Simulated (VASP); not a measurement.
# Cu2P2O7 with r2SCAN: from relaxation to properties, part 7 of 9

Aim: relax Cu2P2O7, then compute properties on the relaxed cell. The start is a cell from a database of measured crystal structures.

VASP 6.6.1; r2SCAN, no spin polarisation; plane waves and PAW (Cu, P, O).

Still holding for the runs below: This run has no spin polarisation, although Cu can carry a moment.

So far. Step 10 (Volume scan with r2SCAN (run 4)): The pressure falls from 4.28 to 0.09 GPa. Step 10 (Volume scan with r2SCAN (run 4)): The run ends at a pressure of 0.09 GPa, with forces up to 0.0084 eV/Å.

**11. Volume scan with r2SCAN (run 5)**

Contents of INCAR:

```
SYSTEM = Cu2P2O7
PREC = Accurate
ENCUT = 520
EDIFF = 1E-06
NELM = 100
ISMEAR = 0
SIGMA = 0.05
LREAL = Auto
ALGO = Normal
METAGGA = R2SCAN
LASPH = .TRUE.
NBANDS = 96
LORBIT = 11
LWAVE = .FALSE.
LCHARG = .FALSE.
KPAR = 8
ISIF = 2
```

Contents of POSCAR:

```
Cu2P2O7
1.0
    3.5145169736     -4.1083347084     -0.0142299835
    3.5145169736      4.1083347084     -0.0142299835
   -3.1725949574      0.0000000000      8.6401930610
Cu P O
4 4 14
Direct
    0.6712906141      0.2917283905      0.5063433623
    0.7082716095      0.3287093859      0.9936566377
    0.3287093859      0.7082716095      0.4936566377
    0.2917283905      0.6712906141      0.0063433623
    0.1880462677      0.2037321383      0.2063922874
    0.7962678617      0.8119537323      0.2936077126
    0.8119537323      0.7962678617      0.7936077126
    0.2037321383      0.1880462677      0.7063922874
    0.9562208142      0.0437791858      0.2500000000
    0.0437791858      0.9562208142      0.7500000000
    0.3755296091      0.3759302202      0.3643866318
    0.6240697798      0.6244703909      0.1356133682
    0.6244703909      0.6240697798      0.6356133682
    0.3759302202      0.3755296091      0.8643866318
    0.0644153125      0.3759803735      0.1141831193
    0.6240196265      0.9355846875      0.3858168807
    0.9355846875      0.6240196265      0.8858168807
    0.3759803735      0.0644153125      0.6141831193
    0.3272913489      0.0266013310      0.1190189529
    0.9733986690      0.6727086511      0.3809810471
    0.6727086511      0.9733986690      0.8809810471
    0.0266013310      0.3272913489      0.6190189529
```

Contents of KPOINTS:

```
Automatic mesh
0
Gamma
5 5 3
0 0 0
```

The projector-augmented-wave data sets are Cu, P and O (PBE family, release 64).

Launch:

```console
$ mpirun -np 8 vasp_std
```

The program printed:

```text
[... set-up lines as in an earlier step ...]
 entering main loop
       N       E                     dE             d eps       ncg     rms          rms(c)
DAV:   1     0.211213790785E+04    0.21121E+04   -0.66559E+04  4656   0.190E+03
DAV:   2     0.178520647135E+03   -0.19336E+04   -0.17512E+04  5040   0.550E+02
DAV:   3    -0.228149791759E+03   -0.40667E+03   -0.38955E+03  5328   0.259E+02
DAV:   4    -0.267296024286E+03   -0.39146E+02   -0.38282E+02  7136   0.867E+01
[...]
DAV:  15    -0.201490163277E+03    0.11241E-04   -0.33142E-05  6688   0.282E-02    0.131E-02
DAV:  16    -0.201490162199E+03    0.10773E-05   -0.95707E-06  6672   0.177E-02    0.388E-03
DAV:  17    -0.201490161654E+03    0.54535E-06   -0.15419E-06  3400   0.787E-03
   1 F= -.20149016E+03 E0= -.20147835E+03  d E =-.236149E-01
```

Wall time 2.7 min (8 MPI ranks of Intel Xeon 6975P-C (Granite Rapids), shared host); peak memory 4.6 GiB.

Parts of OUTCAR (step 11):

```text
  Total       -4.6003703     -6.8775844     -5.8632064      0.0000000      0.0000000     -0.7179680
  in kB      -29.5845262    -44.2290655    -37.7057004      0.0000000      0.0000000     -4.6171813
  external PRESSURE =     -37.1730974 kB  Pullay stress =       0.0000000 kB

 POSITION                                       TOTAL-FORCE (eV/Angst)
 -----------------------------------------------------------------------------------
      1.77812     -1.55937      4.36120        -0.019162     -0.019796      0.004296
      0.49202     -1.55937      8.57063         0.019162     -0.019796     -0.004296
      2.07831      1.55937      4.25053         0.019162      0.019796     -0.004296
      3.36442      1.55937      0.04110        -0.019162      0.019796      0.004296
      0.72211      0.06444      1.77769         0.018601     -0.036144     -0.057206
      4.72062      0.06444      2.51394        -0.018601     -0.036144      0.057206
      3.13433     -0.06444      6.83404        -0.018601      0.036144      0.057206
     -0.86418     -0.06444      6.09779         0.018601      0.036144     -0.057206
      2.72137     -3.74862      2.14582        -0.000000     -0.079987      0.000000
      1.13507      3.74862      6.46591        -0.000000      0.079987      0.000000
      1.48497      0.00165      3.13768        -0.148757      0.024141     -0.220031
      3.95777      0.00165      1.15396         0.148757      0.024141      0.220031
      2.37147     -0.00165      5.47406         0.148757     -0.024141      0.220031
     -0.10133     -0.00165      7.45777        -0.148757     -0.024141     -0.220031
[...]
-----------------------------------------------------------------------------------
    total drift:                               -0.000000      0.000000      0.000000

  FREE ENERGIE OF THE ION-ELECTRON SYSTEM (eV)
  ---------------------------------------------------
  free  energy   TOTEN  =      -201.4901616541 eV

  energy  without entropy=     -201.4665467145  energy(sigma->0) =     -201.47835418

[... 1 part as in an earlier step ...]

[... 2 further parts left out ...]
[key lines of the parts left out:]
E-fermi :   3.2950
```

The pressure falls from 0.09 to -3.72 GPa, so it vanishes between these two volumes.

**12. Volume scan with r2SCAN (run 6)**

INCAR is that of step 11.

Changes to POSCAR since step 11:

```diff
@@ -2,5 +2,5 @@
 1.0
-    3.5145169736     -4.1083347084     -0.0142299835
-    3.5145169736      4.1083347084     -0.0142299835
-   -3.1725949574      0.0000000000      8.6401930610
+    3.5373391519     -4.1350129541     -0.0143223886
+    3.5373391519      4.1350129541     -0.0143223886
+   -3.1931968007      0.0000000000      8.6962997829
 Cu P O
```

KPOINTS is that of step 11.

Launch:

```console
$ mpirun -np 8 vasp_std
```

The program printed:

```text
[... set-up lines as in an earlier step ...]
 entering main loop
       N       E                     dE             d eps       ncg     rms          rms(c)
DAV:   1     0.210365816735E+04    0.21037E+04   -0.66552E+04  4632   0.189E+03
DAV:   2     0.176209447781E+03   -0.19274E+04   -0.17463E+04  5016   0.544E+02
DAV:   3    -0.229569920429E+03   -0.40578E+03   -0.38861E+03  5424   0.257E+02
DAV:   4    -0.267393092844E+03   -0.37823E+02   -0.37012E+02  7224   0.850E+01
[...]
DAV:  15    -0.201333382483E+03    0.15816E-04   -0.33501E-05  6880   0.594E-02    0.113E-02
DAV:  16    -0.201333382190E+03    0.29329E-06   -0.12264E-05  5976   0.234E-02    0.315E-03
DAV:  17    -0.201333381894E+03    0.29521E-06   -0.41657E-06  3960   0.148E-02
   1 F= -.20133338E+03 E0= -.20132167E+03  d E =-.234152E-01
```

Run time: 2.8 min. Hardware: 8 MPI ranks; peak memory 4.7 GiB; 22 min of CPU time.

Parts of OUTCAR (step 12):

```text
  Total       -9.0420912    -13.4773137    -11.4024535      0.0000000      0.0000000     -1.3891841
  in kB      -57.0305482    -85.0045167    -71.9178964      0.0000000      0.0000000     -8.7619035
  external PRESSURE =     -71.3176537 kB  Pullay stress =       0.0000000 kB

 POSITION                                       TOTAL-FORCE (eV/Angst)
 -----------------------------------------------------------------------------------
      1.78967     -1.56949      4.38952        -0.033084     -0.041352      0.010719
      0.49521     -1.56949      8.62628         0.033084     -0.041352     -0.010719
      2.09181      1.56949      4.27813         0.033084      0.041352     -0.010719
      3.38627      1.56949      0.04137        -0.033084      0.041352      0.010719
      0.72680      0.06486      1.78924         0.033922     -0.065386     -0.116444
      4.75128      0.06486      2.53027        -0.033922     -0.065386      0.116444
      3.15468     -0.06486      6.87842        -0.033922      0.065386      0.116444
     -0.86980     -0.06486      6.13739         0.033922      0.065386     -0.116444
      2.73904     -3.77296      2.15975        -0.000000     -0.158288      0.000000
      1.14244      3.77296      6.50790        -0.000000      0.158288     -0.000000
      1.49461      0.00166      3.15805        -0.285356      0.046769     -0.422718
      3.98347      0.00166      1.16145         0.285356      0.046769      0.422718
      2.38687     -0.00166      5.50960         0.285356     -0.046769      0.422718
     -0.10199     -0.00166      7.50620        -0.285356     -0.046769     -0.422718
[...]
-----------------------------------------------------------------------------------
    total drift:                               -0.000000      0.000000      0.000000

  FREE ENERGIE OF THE ION-ELECTRON SYSTEM (eV)
  ---------------------------------------------------
  free  energy   TOTEN  =      -201.3333818943 eV

  energy  without entropy=     -201.3099666686  energy(sigma->0) =     -201.32167428

[... 1 part as in an earlier step ...]

[... 2 further parts left out ...]
[key lines of the parts left out:]
E-fermi :   3.0538
```

The pressure falls from -3.72 to -7.13 GPa.

The run ends at a pressure of -7.13 GPa, with forces up to 0.78 eV/Å.

**13. Volume scan with r2SCAN (run 7)**

A prediction first. A parabola through the 6 pressures of evenly scaled cells so far, P = 0.07 -200.3 t +435 t² GPa with t = ln(V/V₁) and V₁ the volume at scale 1, gives -10.13 GPa at t = +0.0583.

INCAR is that of step 12.

Changes to POSCAR since step 12:

```diff
@@ -2,5 +2,5 @@
 1.0
-    3.5373391519     -4.1350129541     -0.0143223886
-    3.5373391519      4.1350129541     -0.0143223886
-   -3.1931968007      0.0000000000      8.6962997829
+    3.5598705820     -4.1613513263     -0.0144136165
+    3.5598705820      4.1613513263     -0.0144136165
+   -3.2135361822      0.0000000000      8.7516917208
 Cu P O
```

KPOINTS is that of step 12.

Launch:

```console
$ mpirun -np 8 vasp_std
```

The program printed:

```text
[... set-up lines as in an earlier step ...]
 entering main loop
       N       E                     dE             d eps       ncg     rms          rms(c)
DAV:   1     0.209708402863E+04    0.20971E+04   -0.66286E+04  4608   0.188E+03
DAV:   2     0.175599344340E+03   -0.19215E+04   -0.17436E+04  5048   0.538E+02
DAV:   3    -0.228833456692E+03   -0.40443E+03   -0.38753E+03  5408   0.256E+02
DAV:   4    -0.267250038535E+03   -0.38417E+02   -0.37601E+02  7248   0.861E+01
[...]
DAV:  15    -0.201078638824E+03    0.20769E-04   -0.54333E-05  8096   0.858E-02    0.772E-03
DAV:  16    -0.201078640507E+03   -0.16829E-05   -0.12469E-05  7016   0.200E-02    0.326E-03
DAV:  17    -0.201078639972E+03    0.53420E-06   -0.62298E-07  3144   0.607E-03
   1 F= -.20107864E+03 E0= -.20106705E+03  d E =-.231874E-01
```

It took 3.6 min on 8 MPI ranks; peak memory 4.8 GiB.

Parts of OUTCAR (step 13):

```text
  Total      -12.9968294    -19.5619720    -16.5495976      0.0000000      0.0000000     -1.9823989
  in kB      -80.4273127   -121.0538958   -102.4126440      0.0000000      0.0000000    -12.2675317
  external PRESSURE =    -101.2979508 kB  Pullay stress =       0.0000000 kB

 POSITION                                       TOTAL-FORCE (eV/Angst)
 -----------------------------------------------------------------------------------
      1.80107     -1.57949      4.41748        -0.040153     -0.051879      0.012053
      0.49837     -1.57949      8.68123         0.040153     -0.051879     -0.012053
      2.10513      1.57949      4.30538         0.040153      0.051879     -0.012053
      3.40784      1.57949      0.04163        -0.040153      0.051879      0.012053
      0.73143      0.06527      1.80063         0.051153     -0.097509     -0.169196
      4.78154      0.06527      2.54638        -0.051153     -0.097509      0.169196
      3.17477     -0.06527      6.92223        -0.051153      0.097509      0.169196
     -0.87534     -0.06527      6.17648         0.051153      0.097509     -0.169196
      2.75649     -3.79699      2.17351         0.000000     -0.228207      0.000000
      1.14972      3.79699      6.54936         0.000000      0.228207      0.000000
      1.50413      0.00167      3.17817        -0.414897      0.066757     -0.620160
      4.00884      0.00167      1.16885         0.414897      0.066757      0.620160
      2.40207     -0.00167      5.54470         0.414897     -0.066757      0.620160
     -0.10264     -0.00167      7.55401        -0.414897     -0.066757     -0.620160
[...]
-----------------------------------------------------------------------------------
    total drift:                                0.000000     -0.000000      0.000000

  FREE ENERGIE OF THE ION-ELECTRON SYSTEM (eV)
  ---------------------------------------------------
  free  energy   TOTEN  =      -201.0786399724 eV

  energy  without entropy=     -201.0554525791  energy(sigma->0) =     -201.06704628

[... 1 part as in an earlier step ...]

[... 2 further parts left out ...]
[key lines of the parts left out:]
E-fermi :   2.8217
```

The pressure falls from -7.13 to -10.13 GPa. The parabola predicted -10.13 GPa, which holds within 0.01 GPa.

**14. Side by side**

Times are for 8 MPI ranks of Intel Xeon 6975P-C (Granite Rapids), shared host. The series side by side:

| no. | volume scale | energy above the lowest point (meV/atom) | pressure (GPa) | time | memory (GiB) |
| --- | --- | --- | --- | --- | --- |
| 1 | 0.94 | 29.28 | 14.14 | 2.6 min | 4.5 |
| 2 | 0.96 | 12.89 | 8.941 | 2.6 min | 4.5 |
| 3 | 0.98 | 3.35 | 4.279 | 2.6 min | 4.6 |
| 4 | 1 | 0 | 0.08558 | 2.6 min | 4.6 |
| 5 | 1.02 | 2.15 | -3.717 | 2.7 min | 4.6 |
| 6 | 1.04 | 9.27 | -7.132 | 2.8 min | 4.7 |
| 7 | 1.06 | 20.84 | -10.13 | 3.6 min | 4.8 |

**15. Fit for r2SCAN**

This step: Birch-Murnaghan fit, r2SCAN; plane waves and PAW (VASP 6.6.1).

This step runs nothing: it gathers the runs above.

Numbers from this step:

* pressure derivative of the bulk modulus: 4.407
* r.m.s. error of the fit: 4.71e-6 eV/atom
* minimum inside the sampled range: yes
* bulk modulus: 197.6 GPa
* equilibrium volume of the fit: 11.12 Å³/atom

Energy above the fitted minimum against volume:

| volume (Å³/atom) | energy above the fitted minimum (eV/atom) |
| --- | --- |
| 10.436 | 0.0293 |
| 10.658 | 0.0129 |
| 10.880 | 0.00338 |
| 11.102 | 3.1e-5 |
| 11.324 | 0.00218 |
| 11.546 | 0.00930 |
| 11.768 | 0.0209 |

The fitted volume lies +0.18 % from the relaxed one. At a finite cutoff and mesh the minimum of the energy and the zero of the stress don't quite coincide, and the relaxation stops at a threshold. The atoms bear forces along the scan, since they were held; freeing them would lower the modulus.

[end of part 7 of 9]

[Lines on the potential files, build, host, timing and source positions are cut from VASP's logs without a mark.]

[Logs are printed without paths, hosts, clocks, repeated set-up lines and the standing remarks that a program may print on its own settings, such as how far it seeks lower states.]

[Hosts, paths, dates, database ids (printed as entryN), source tags and the programs' standing remarks are cut or masked in the printed files.]

[A measured line is paired with the nearest computed mode of its activity, which favours agreement.]

[In band tables of VASP the shares of atoms and orbitals are scaled to a sum of 1 inside the atoms' spheres.]
